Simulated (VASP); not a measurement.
# Band gap of BiPbIO2 at several levels of theory

How does the band gap of BiPbIO2 depend on the functional? The starting structure is a computed structure from the Materials Project. The atoms were first relaxed with LDA in that cell, in a run that isn't shown, and the relaxed structure is the one below. Meshes and data sets differ where the inputs say so.

Method: Kohn-Sham DFT with plane waves and PAW; LDA, PBE, r2SCAN, TB-mBJ, LDA + spin-orbit coupling, r2SCAN + spin-orbit coupling, TB-mBJ + spin-orbit coupling and HSE06, in VASP 6.6.1.

### 1. Starting point

It takes space group I4mm (No. 107, tetragonal). The conventional cell has a = 4.073 Å, b = 4.073 Å, c = 13.883 Å, α = 90.00°, β = 90.00°, γ = 90.00°. Nearest to Bi lie 4 O at 2.30 Å and 4 I at 3.57 Å. Pb has 4 O at 2.40 Å nearest. Nearest to I lie 4 Bi at 3.57 Å. O has 2 Bi at 2.30 Å and 2 Pb at 2.40 Å nearest. Farther neighbours and most contacts between anions are not listed.

Coordinates:

```cif
data_structure
_symmetry_space_group_name_H-M 'P 1'
_symmetry_Int_Tables_number 1
_cell_length_a 4.0735
_cell_length_b 4.0735
_cell_length_c 7.5155
_cell_angle_alpha 105.724
_cell_angle_beta 105.724
_cell_angle_gamma 90.000
_cell_volume 115.18
loop_
_atom_site_label
_atom_site_type_symbol
_atom_site_fract_x
_atom_site_fract_y
_atom_site_fract_z
_atom_site_occupancy
Bi1 Bi 0.66625 0.66625 0.33250 1
Pb2 Pb 0.33435 0.33435 0.66870 1
I3 I 0.01382 0.01382 0.02764 1
O4 O 0.24279 0.74279 0.48558 1
O5 O 0.74279 0.24279 0.48558 1
```

### 2. Bands with LDA

LDA, the lowest rung, knows the local density alone.

INCAR reads:

```
SYSTEM = BiPbIO2
PREC = Accurate
ENCUT = 460
EDIFF = 1E-06
NELM = 100
ISMEAR = 0
SIGMA = 0.03
LREAL = .FALSE.
ALGO = Normal
GGA = CA
NBANDS = 39
LORBIT = 11
LWAVE = .FALSE.
LCHARG = .FALSE.
KPAR = 16
LASPH = .TRUE.
```

POSCAR reads:

```
BiPbIO2
1.0
   -4.0734620000      0.0000000000      0.0000000000
    0.0000000000      4.0734620000      0.0000000000
    2.0367310000     -2.0367310000     -6.9416400000
Bi Pb I O
1 1 1 2
Direct
    0.6662482768      0.6662482768      0.3324965536
    0.3343499542      0.3343499542      0.6686999084
    0.0138218434      0.0138218434      0.0276436868
    0.2427904628      0.7427904628      0.4855809256
    0.7427904628      0.2427904628      0.4855809256
```

KPOINTS reads:

```
Automatic mesh
0
Gamma
6 6 6
0 0 0
```

KPOINTS_OPT reads:

```
Line mode
8
Line-mode
Reciprocal
  0.00000000   0.00000000   0.00000000 GAMMA
  0.50000000   0.50000000  -0.50000000 X

  0.50000000   0.50000000  -0.50000000 X
  0.54304405   0.45695595  -0.50000000 Y

  0.54304405   0.45695595  -0.50000000 Y
  0.54304405   0.00000000  -0.27152203 S

  0.54304405   0.00000000  -0.27152203 S
  0.00000000   0.00000000   0.00000000 GAMMA

  0.00000000   0.00000000   0.00000000 GAMMA
  0.00000000   0.00000000   0.50000000 Z

  0.00000000   0.00000000   0.50000000 Z
  0.45695595   0.00000000   0.27152203 S1

  0.45695595   0.00000000   0.27152203 S1
  0.50000000   0.00000000   0.00000000 N

  0.50000000   0.00000000   0.00000000 N
  0.50000000   0.50000000  -0.25000000 P

  0.50000000   0.50000000  -0.25000000 P
  0.45695595   0.45695595   0.04304405 Y1

  0.45695595   0.45695595   0.04304405 Y1
  0.00000000   0.00000000   0.50000000 Z

  0.50000000   0.50000000  -0.50000000 X
  0.50000000   0.50000000  -0.25000000 P
```

PAW data sets: Bi_d, Pb_d, I and O (LDA family, release 64).

The run is started by

```sh
$ mpirun -np 16 vasp_std
```

Output:

```text
[banner, memory and clock lines left out]
running   16 mpi-ranks, on    1 nodes
 distrk:  each k-point on    1 cores,   16 groups
 distr:  one band on    1 cores,    1 groups

 POSCAR found type information on POSCAR BiPbI O
 POSCAR found :  4 types and       5 ions
|                                                                             |
|           W    W    AA    RRRRR   N    N  II  N    N   GGGG   !!!           |
|           W    W   A  A   R    R  NN   N  II  NN   N  G    G  !!!           |
|           W    W  A    A  R    R  N N  N  II  N N  N  G       !!!           |
|           W WW W  AAAAAA  RRRRR   N  N N  II  N  N N  G  GGG   !            |
|           WW  WW  A    A  R   R   N   NN  II  N   NN  G    G                |
|           W    W  A    A  R    R  N    N  II  N    N   GGGG   !!!           |
|                                                                             |
|     For optimal performance we recommend to set                             |
|       NCORE = 2 up to number-of-cores-per-socket                            |
|     NCORE specifies how many cores store one orbital (NPAR=cpu/NCORE).      |
|     This setting can greatly improve the performance of VASP for DFT.       |
|     The default, NCORE=1 might be grossly inefficient on modern             |
|     multi-core architectures or massively parallel machines. Do your        |
|     Unfortunately you need to use the default for GW and RPA                |
|     calculations (for HF NCORE is supported but not extensively tested      |
|     yet).                                                                   |
|                                                                             |

 LDA part: xc-table for (Slater(with rela. corr.)+CA(PZ))
 , standard interpolation
 POSCAR, INCAR and KPOINTS ok, starting setup
 FFT: planning ... GRIDC
 FFT: planning ... GRID_SOFT
 FFT: planning ... GRID
 WAVECAR not read
 entering main loop
       N       E                     dE             d eps       ncg     rms          rms(c)
DAV:   1     0.511378202649E+03    0.51138E+03   -0.20437E+04  2340   0.123E+03
DAV:   2     0.363105171245E+02   -0.47507E+03   -0.43957E+03  2371   0.375E+02
DAV:   3    -0.288789673761E+02   -0.65189E+02   -0.62890E+02  2852   0.150E+02
DAV:   4    -0.319691934087E+02   -0.30902E+01   -0.30740E+01  2761   0.346E+01
DAV:   5    -0.321030089948E+02   -0.13382E+00   -0.13380E+00  3364   0.751E+00    0.120E+01
DAV:   6    -0.280928422896E+02    0.40102E+01   -0.11254E+01  3522   0.376E+01    0.579E+00
DAV:   7    -0.278424962168E+02    0.25035E+00   -0.23688E+00  3081   0.958E+00    0.273E+00
DAV:   8    -0.278011099322E+02    0.41386E-01   -0.57501E-01  2787   0.361E+00    0.949E-01
DAV:   9    -0.277863838043E+02    0.14726E-01   -0.17475E-02  3672   0.139E+00    0.310E-01
DAV:  10    -0.277870301916E+02   -0.64639E-03   -0.62203E-03  3091   0.621E-01    0.150E-01
DAV:  11    -0.277868056703E+02    0.22452E-03   -0.86229E-04  3880   0.235E-01    0.302E-02
DAV:  12    -0.277868107301E+02   -0.50598E-05   -0.13738E-04  3043   0.705E-02    0.226E-02
DAV:  13    -0.277868096085E+02    0.11216E-05   -0.14921E-05  3536   0.221E-02    0.717E-03
DAV:  14    -0.277868095713E+02    0.37142E-07   -0.97035E-07  1820   0.849E-03
   1 F= -.27786810E+02 E0= -.27786810E+02  d E =-.181615E-16
 Start KPOINTS_OPT (optional k-point list driver)
k-point batch [1-30\88]
       N       E                     dE             ncg
DAV:   1     0.618178340741E+04   -0.28705E+05     2340
DAV:   2    -0.767404804707E+04   -0.13856E+05     2401
DAV:   3    -0.957217291390E+04   -0.18981E+04     2892
DAV:   4    -0.966527308705E+04   -0.93100E+02     2793
DAV:   5    -0.966911138846E+04   -0.38383E+01     3419
DAV:   6    -0.966919980303E+04   -0.88415E-01     3088
DAV:   7    -0.966920231992E+04   -0.25169E-02     3442
DAV:   8    -0.966920236482E+04   -0.44894E-04     3048
DAV:   9    -0.966920236573E+04   -0.90928E-06     1788
[...]
k-point batch [61-88\88]
       N       E                     dE             ncg
DAV:   1     0.826657400481E+04   -0.33179E+05     2184
DAV:   2    -0.467800908425E+04   -0.12945E+05     2271
DAV:   3    -0.638154724540E+04   -0.17035E+04     2674
DAV:   4    -0.646011900306E+04   -0.78572E+02     2608
DAV:   5    -0.646352111354E+04   -0.34021E+01     3247
DAV:   6    -0.646358506635E+04   -0.63953E-01     2850
DAV:   7    -0.646358725417E+04   -0.21878E-02     3247
DAV:   8    -0.646358728912E+04   -0.34950E-04     2786
DAV:   9    -0.646358728992E+04   -0.79949E-06     1711
```

Run time: 24 s. Hardware: 16 MPI ranks of AMD EPYC 7R43, shared host; peak memory 4.9 GiB; 6.2 min of CPU time.

The logs omit lines about the potential files and the build; timing stands in the text.

From OUTCAR (step 2):

```text
ion  position               nearest neighbor table
   1  0.666  0.666  0.332-   4 2.30   5 2.30   4 2.30   5 2.30   3 3.57   3 3.57   3 3.57   3 3.57
                             2 3.71   2 3.71   2 3.71   2 3.71
   2  0.334  0.334  0.669-   4 2.40   5 2.40   4 2.40   5 2.40   1 3.71   1 3.71   1 3.71   1 3.71
                             3 3.81   3 3.81   3 3.81   3 3.81
   3  0.014  0.014  0.028-   1 3.57   1 3.57   1 3.57   1 3.57   2 3.81   2 3.81   2 3.81   2 3.81

  LATTYP: Found a body centered tetragonal cell.
 ALAT       =     4.0734620000
 C/A-ratio  =     3.4082262213

 Subroutine GETGRP returns: Found  8 space group operations
 (whereof  8 operations were pure point group operations)

The static configuration has the point symmetry C_4v.

 Found     30 irreducible k-points:

   k-points           NKPTS =     30   k-points in BZ     NKDIM =     30   number of bands    NBANDS=     39

   dimension x,y,z NGX =    28 NGY =   28 NGZ =   54
   dimension x,y,z NGXF=    56 NGYF=   56 NGZF=  108

   ENCUT  =  460.0 eV  33.81 Ry    5.81 a.u.   7.12  7.12 13.14*2*pi/ulx,y,z

   NELECT =      48.0000    total number of electrons

 k-points in reciprocal lattice and weights: Automatic mesh
   0.00000000  0.00000000  0.00000000       0.005
   0.16666667  0.00000000 -0.00000000       0.037
   0.33333333  0.00000000 -0.00000000       0.037
   0.50000000  0.00000000 -0.00000000       0.019
   0.16666667  0.16666667 -0.00000000       0.037
   0.33333333  0.16666667 -0.00000000       0.074
   0.50000000  0.16666667  0.00000000       0.074
  -0.33333333  0.16666667  0.00000000       0.074
  -0.16666667  0.16666667  0.00000000       0.019
[...]
0.16666667  0.16666667  0.33333333       0.019
   0.00000000  0.00000000  0.50000000       0.005

 average (electrostatic) potential at core
       1-105.9476       2 -91.3187       3 -90.6231       4 -70.7376       5 -70.7376

 E-fermi :   4.6592

 k-point     1 :       0.0000    0.0000    0.0000
  band No.  band energies     occupation
    ...
     20       2.7645      2.00000
     21       2.9352      2.00000
     22       3.9071      2.00000
     23       4.0194      2.00000
     24       4.0194      2.00000
     25       6.0473      0.00000
     26       8.7734      0.00000
     27       9.5513      0.00000
     28       9.5513      0.00000
     29      10.6323      0.00000
    ...

 k-point     2 :       0.1667    0.0000   -0.0000
  band No.  band energies     occupation
    ...
     20       2.5573      2.00000
     21       3.1562      2.00000
     22       3.6201      2.00000
     23       4.0922      2.00000
     24       4.1279      2.00000
     25       6.8578      0.00000
     26       8.3360      0.00000
     27       9.1322      0.00000
     28       9.4489      0.00000
     29      10.2509      0.00000
    ...

 k-point     3 :       0.3333    0.0000   -0.0000
  band No.  band energies     occupation
    ...
     20       2.0959      2.00000
     21       3.1971      2.00000
     22       3.6830      2.00000
     23       4.1497      2.00000
     24       4.3632      2.00000
     25       7.6546      0.00000
     26       8.3349      0.00000
     27       8.9399      0.00000
     28       9.3424      0.00000
     29      10.1040      0.00000
    ...

  Total       -3.4297132     -3.4297132     -2.1609476      0.0000000      0.0000000      0.0000000
  in kB      -47.7066549    -47.7066549    -30.0583681      0.0000000      0.0000000      0.0000000
  external PRESSURE =     -41.8238927 kB  Pullay stress =       0.0000000 kB

  energy-cutoff  :      460.00
  volume of cell :      115.18
      direct lattice vectors                 reciprocal lattice vectors
    -4.073462000  0.000000000  0.000000000    -0.245491427  0.000000000 -0.072029088
     0.000000000  4.073462000  0.000000000     0.000000000  0.245491427 -0.072029088
     2.036731000 -2.036731000 -6.941640000     0.000000000  0.000000000 -0.144058176

 POSITION                                       TOTAL-FORCE (eV/Angst)
 -----------------------------------------------------------------------------------
     -2.03673      2.03673     -2.30807        -0.000000      0.000000      0.000500
      0.00000      0.00000     -4.64187         0.000000     -0.000000      0.000175
     -0.00000      0.00000     -0.19189         0.000000     -0.000000     -0.001448
     -0.00000      2.03673     -3.37073        -0.000000      0.000000      0.000386
     -2.03673      0.00000     -3.37073        -0.000000      0.000000      0.000386
 -----------------------------------------------------------------------------------
    total drift:                                0.000039     -0.000039      0.000008

  FREE ENERGIE OF THE ION-ELECTRON SYSTEM (eV)
  ---------------------------------------------------
  free  energy   TOTEN  =       -27.7868095713 eV

  energy  without entropy=      -27.7868095713  energy(sigma->0) =      -27.78680957

 total charge
# of ion       s       p       d       tot
------------------------------------------
    1        1.621   0.905  10.009  12.535
    2        1.456   0.510   9.863  11.830
    3        1.513   2.778   0.009   4.300
    4        1.573   3.369   0.000   4.942
    5        1.573   3.369   0.000   4.942
--------------------------------------------------
tot          7.736  10.932  19.882  38.550

[... 3 further parts left out ...]
```

Spin-orbit coupling is off here; with elements this heavy it can split and shift levels by tenths of an eV, and by up to about 1 eV where a band edge is a 6p state. At this level the cell is under a tension of 4.2 GPa, so at these settings it is away from equilibrium.

LDA gives a least gap of 1.556 eV, and a least direct gap of 1.984 eV.

### 3. Bands with PBE

PBE, the usual starting point, adds the gradient of the density.

Changes to INCAR since step 2:

```diff
@@ -9,3 +9,3 @@
 ALGO = Normal
-GGA = CA
+GGA = PE
 NBANDS = 39
```

POSCAR is that of step 2.

KPOINTS is that of step 2.

KPOINTS_OPT is that of step 2.

The projector-augmented-wave data sets are Bi_d, Pb_d, I and O (PBE family, release 64).

The run is started by

```sh
$ mpirun -np 16 vasp_std
```

Output:

```text
[banner, memory and clock lines left out]
running   16 mpi-ranks, on    1 nodes
[...]
[... a notice as in an earlier step ...]

 LDA part: xc-table for (Slater+PW92), standard interpolation
 POSCAR, INCAR and KPOINTS ok, starting setup
[...]
entering main loop
       N       E                     dE             d eps       ncg     rms          rms(c)
DAV:   1     0.516950359610E+03    0.51695E+03   -0.20471E+04  2340   0.123E+03
DAV:   2     0.404663272052E+02   -0.47648E+03   -0.44064E+03  2371   0.377E+02
DAV:   3    -0.255968206311E+02   -0.66063E+02   -0.63750E+02  2874   0.151E+02
DAV:   4    -0.287106713249E+02   -0.31139E+01   -0.30980E+01  2754   0.349E+01
[...]
DAV:  13    -0.243594534504E+02   -0.26930E-05   -0.30267E-05  3416   0.304E-02    0.729E-03
DAV:  14    -0.243594549140E+02   -0.14636E-05   -0.26295E-06  2485   0.105E-02    0.272E-03
DAV:  15    -0.243594548416E+02    0.72465E-07   -0.14480E-07  1907   0.351E-03
   1 F= -.24359455E+02 E0= -.24359455E+02  d E =-.109276E-13
 Start KPOINTS_OPT (optional k-point list driver)
k-point batch [1-30\88]
       N       E                     dE             ncg
DAV:   1     0.656563455290E+04   -0.28321E+05     2340
DAV:   2    -0.732545414706E+04   -0.13891E+05     2386
DAV:   3    -0.925281357679E+04   -0.19274E+04     2901
DAV:   4    -0.934719405675E+04   -0.94380E+02     2779
DAV:   5    -0.935101543266E+04   -0.38214E+01     3403
DAV:   6    -0.935111303251E+04   -0.97600E-01     3145
DAV:   7    -0.935111520174E+04   -0.21692E-02     3373
DAV:   8    -0.935111524872E+04   -0.46975E-04     3073
DAV:   9    -0.935111524952E+04   -0.80072E-06     1781
[...]
k-point batch [61-88\88]
       N       E                     dE             ncg
DAV:   1     0.862023458155E+04   -0.32825E+05     2184
DAV:   2    -0.435813983480E+04   -0.12978E+05     2271
DAV:   3    -0.608339014510E+04   -0.17253E+04     2674
DAV:   4    -0.616252572844E+04   -0.79136E+02     2600
DAV:   5    -0.616595279242E+04   -0.34271E+01     3224
DAV:   6    -0.616601933329E+04   -0.66541E-01     2825
DAV:   7    -0.616602162341E+04   -0.22901E-02     3233
DAV:   8    -0.616602166018E+04   -0.36773E-04     2777
DAV:   9    -0.616602166102E+04   -0.83697E-06     1719
```

It took 40 s on 16 MPI ranks; peak memory 5.2 GiB; 10 min of CPU time.

Parts of OUTCAR (step 3):

```text
  Total        0.7849217      0.7849217      1.3594458      0.0000000      0.0000000      0.0000000
  in kB       10.9181103     10.9181103     18.9096312      0.0000000      0.0000000      0.0000000
  external PRESSURE =      13.5819506 kB  Pullay stress =       0.0000000 kB

 POSITION                                       TOTAL-FORCE (eV/Angst)
 -----------------------------------------------------------------------------------
     -2.03673      2.03673     -2.30807        -0.000000      0.000000      0.460617
      0.00000      0.00000     -4.64187         0.000000     -0.000000     -0.527824
     -0.00000      0.00000     -0.19189         0.000000     -0.000000      0.093228
     -0.00000      2.03673     -3.37073         0.000000     -0.000000     -0.013010
     -2.03673      0.00000     -3.37073         0.000000     -0.000000     -0.013010
 -----------------------------------------------------------------------------------
    total drift:                                0.000046     -0.000046     -0.000060

  FREE ENERGIE OF THE ION-ELECTRON SYSTEM (eV)
  ---------------------------------------------------
  free  energy   TOTEN  =       -24.3594548416 eV

  energy  without entropy=      -24.3594548416  energy(sigma->0) =      -24.35945484

[... 2 parts as in an earlier step ...]

[... 1 further part left out ...]
[key lines of the parts left out:]
E-fermi :   4.8531
```

PBE gives a least gap of 1.711 eV, and a least direct gap of 2.126 eV. The least gap is +0.154 eV from that of LDA.

(Continued in part 2 of 3.)

[Lines on the potential files, build, host, timing and source positions are cut from VASP's logs without a mark.]

[Logs are printed without paths, hosts, clocks, repeated set-up lines and the standing remarks that a program may print on its own settings, such as how far it seeks lower states.]

[Hosts, paths, dates, database ids (printed as entryN), source tags and the programs' standing remarks are cut or masked in the printed files.]
